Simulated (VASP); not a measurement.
# Na: convergence, self-consistent run

Na, P-3m1 (no. 164), 2 atoms in the cell. RevPBE; PAW potentials Na_pv (PBE set). VASP 6.6.1. The cell is changed on purpose: last atom moved by 0.08 Å along z, cell strained by +1.0% along z.

Wanted: stress within 0.2 GPa.

What the run is for: stress; Accuracy asked: standard.

POSCAR:
```
Na
1.0
    3.7670000000      0.0000000000      0.0000000000
   -1.8835000000      3.2623176961      0.0000000000
    0.0000000000      0.0000000000      6.2155400000
Na
2
Direct
    0.6666666700      0.3333333300      0.7500000000
    0.3333333300      0.6666666700      0.2629996800
```

The series start from Plane-wave cutoff (eV): 340; Smearing width (eV): 0.03; k-point mesh: 11 × 11 × 6; Precision mode (PREC): Accurate; Electronic threshold (eV): 1e-6; Bands in all (NBANDS): 17; Aspherical gradient terms in the spheres (LASPH): yes; Electronic algorithm: ALGO=Normal; Delay and inner steps: defaults; Use of symmetry (ISYM): defaults. Each series keeps the choices made before it, and each single choice may use up half of a tolerance.

## Plane-wave cutoff (eV)

| Plane-wave cutoff (eV) | Stress, largest deviation (GPa) | SCF iterations | Time (s) |
|---|---|---|---|
| 210 | 14.32 | 10 | 17 |
| 260 | 1.40 | 9 | 19 |
| 300 | 0.04 | 10 | 24 |
| 340 | 0.09 | 10 | 26 |
| 390 | 0.19 | 9 | 24 |
| 460 | 0.08 | 9 | 44 |
| 550 | 0.01 | 9 | 53 |
| 690 (reference) | 0.00 | 9 | 56 |

Chosen: 460, the loosest value from which every tighter one stays within half of the tolerance.

## Smearing width (eV)

| Smearing width (eV) | Stress, largest deviation (GPa) | SCF iterations | Time (s) |
|---|---|---|---|
| 0.15 | 0.20 | 9 | 49 |
| 0.1 | 0.17 | 9 | 58 |
| 0.07 | 0.13 | 9 | 57 |
| 0.05 | 0.09 | 9 | 54 |
| 0.03 | 0.03 | 9 | 44 |
| 0.02 (reference) | 0.00 | 9 | 54 |

Chosen: 0.05.

These runs use the 11 × 11 × 6 mesh.

## k-point mesh

| k-point mesh | Stress, largest deviation (GPa) | SCF iterations | Time (s) |
|---|---|---|---|
| 4 × 4 × 2 | 1.23 | 10 | 8.6 |
| 5 × 5 × 3 | 0.08 | 9 | 10 |
| 6 × 6 × 3 | 0.14 | 9 | 13 |
| 7 × 7 × 4 | 0.19 | 9 | 20 |
| 9 × 9 × 5 | 0.36 | 9 | 34 |
| 11 × 11 × 6 | 0.21 | 9 | 54 |
| 13 × 13 × 7 | 0.11 | 9 | 76 |
| 16 × 16 × 9 (reference) | 0.00 | 9 | 129 |

Chosen: 16 × 16 × 9; the next looser run is off by more than half of the tolerance, so convergence isn't shown beyond this value.

## Precision mode (PREC)

| Precision mode (PREC) | Stress, largest deviation (GPa) | SCF iterations | Time (s) |
|---|---|---|---|
| SingleN | 0.10 | 9 | 64 |
| Normal | 0.00 | 9 | 66 |
| Accurate (reference) | 0.00 | 9 | 129 |

Chosen: Normal.

## Electronic threshold (eV)

| Electronic threshold (eV) | Stress, largest deviation (GPa) | SCF iterations | Time (s) |
|---|---|---|---|
| 0.001 | 0.15 | 7 | 50 |
| 0.0001 | 0.07 | 8 | 57 |
| 1e-5 | 0.01 | 9 | 58 |
| 1e-6 | 0.02 | 9 | 66 |
| 1e-7 | 0.00 | 11 | 69 |
| 1e-8 (reference) | 0.00 | 11 | 75 |

Chosen: 0.0001.

## Bands in all (NBANDS)

| Bands in all (NBANDS) | Stress, largest deviation (GPa) | SCF iterations | Time (s) |
|---|---|---|---|
| 8 | 0.05 | 8 | 28 |
| 9 | 0.04 | 8 | 31 |
| 11 | 0.05 | 8 | 42 |
| 13 | 0.05 | 8 | 46 |
| 17 | 0.04 | 8 | 57 |
| 27 (reference) | 0.00 | 8 | 100 |

Chosen: 8.

## Aspherical gradient terms in the spheres (LASPH)

| Aspherical gradient terms in the spheres (LASPH) | Stress, largest deviation (GPa) | SCF iterations | Time (s) |
|---|---|---|---|
| yes | 0.00 | 8 | 28 |
| no | 0.00 | 8 | 34 |

Chosen: yes; no other choice that stays within half of the tolerance saves 30 % of the time.

## Electronic algorithm

| Electronic algorithm | Stress, largest deviation (GPa) | SCF iterations | Time (s) |
|---|---|---|---|
| ALGO=Normal | 0.00 | 8 | 28 |
| ALGO=Fast | 0.39 | 8 | 30 |
| ALGO=VeryFast | 0.31 | 15 | 57 |
| ALGO=All ISEARCH=1 | 0.07 | 9 | 49 |
| ALGO=All ISEARCH=0 | 0.07 | 9 | 31 |
| ALGO=Damped TIME=0.4 | 0.13 | 15 | 44 |
| ALGO=Damped TIME=0.1 | 0.07 | 23 | 70 |
| ALGO=Old Fast | 0.17 | 8 | 32 |

Chosen: ALGO=Normal.

All of these runs have EDIFF = 0.0001, as chosen above.

## Delay and inner steps

| Delay and inner steps | Stress, largest deviation (GPa) | SCF iterations | Time (s) |
|---|---|---|---|
| defaults | 0.00 | 8 | 28 |
| NELMDL=-2 | 0.25 | 8 | 36 |
| NELMDL=-8 | 0.02 | 11 | 43 |
| NELMDL=-12 | 0.02 | 15 | 50 |
| NRMM=2 | 0.01 | 8 | 36 |
| NRMM=6 | 0.00 | 8 | 38 |
| WEIMIN=0.001 | 0.00 | 8 | 30 |

Chosen: defaults.

## Use of symmetry (ISYM)

| Use of symmetry (ISYM) | Stress, largest deviation (GPa) | SCF iterations | Time (s) |
|---|---|---|---|
| defaults | 0.00 | 8 | 28 |
| ISYM=1 | 0.00 | 8 | 32 |
| ISYM=0 | 0.00 | 8 | 168 |
| ISYM=-1 | 0.00 | 8 | 312 |

Chosen: defaults.

## All choices together

| Input | Stress, largest deviation (GPa) | Time (s) |
|---|---|---|
| the program's defaults (naive) | 1.46 | 1.1 |
| chosen settings | 0.05 | 28 |
| reference settings throughout | 0.00 | 449 |

The chosen settings stay within the tolerance of the reference run, but the reference itself isn't shown to be converged in: k-point mesh.

Values of the reference run: Stress: 0.2954, 0, 0, 0, 0.2954, 0, 0, 0, 0.1129 GPa.

## The input

INCAR:
```
SYSTEM = Na
GGA = RE ; ISMEAR = -1
SIGMA = 0.05 ; LWAVE = .FALSE.
LCHARG = .FALSE. ; ISIF = 2
PREC = Normal ; LASPH = .TRUE.
LREAL = .FALSE. ; ALGO = Normal
EDIFF = 1E-4 ; NELM = 120
GGA_COMPAT = .FALSE. ; ENCUT = 460
NBANDS = 8
```

KPOINTS:
```
Automatic mesh
0
Gamma
  16 16 9
  0 0 0
```

Commands:
```
cat potpaw_PBE.64/Na_pv/POTCAR > POTCAR
mpirun -np 1 vasp_std > vasp.out
```

The chosen input took VASP 6.6.1 28 s on 1 core (Intel Xeon Platinum 8259CL @ 2.50GHz (Skylake/Cascade Lake)), a shared host.

## An input that fails: one k point for a small cell

It runs to its end, but against the unchanged starting input it is off by 5.65 GPa in the stress.

k mesh: 11 × 11 × 6 becomes 1 × 1 × 1.

Changes against the starting input:
```
- NELM = 120
+ NELM = 95
```
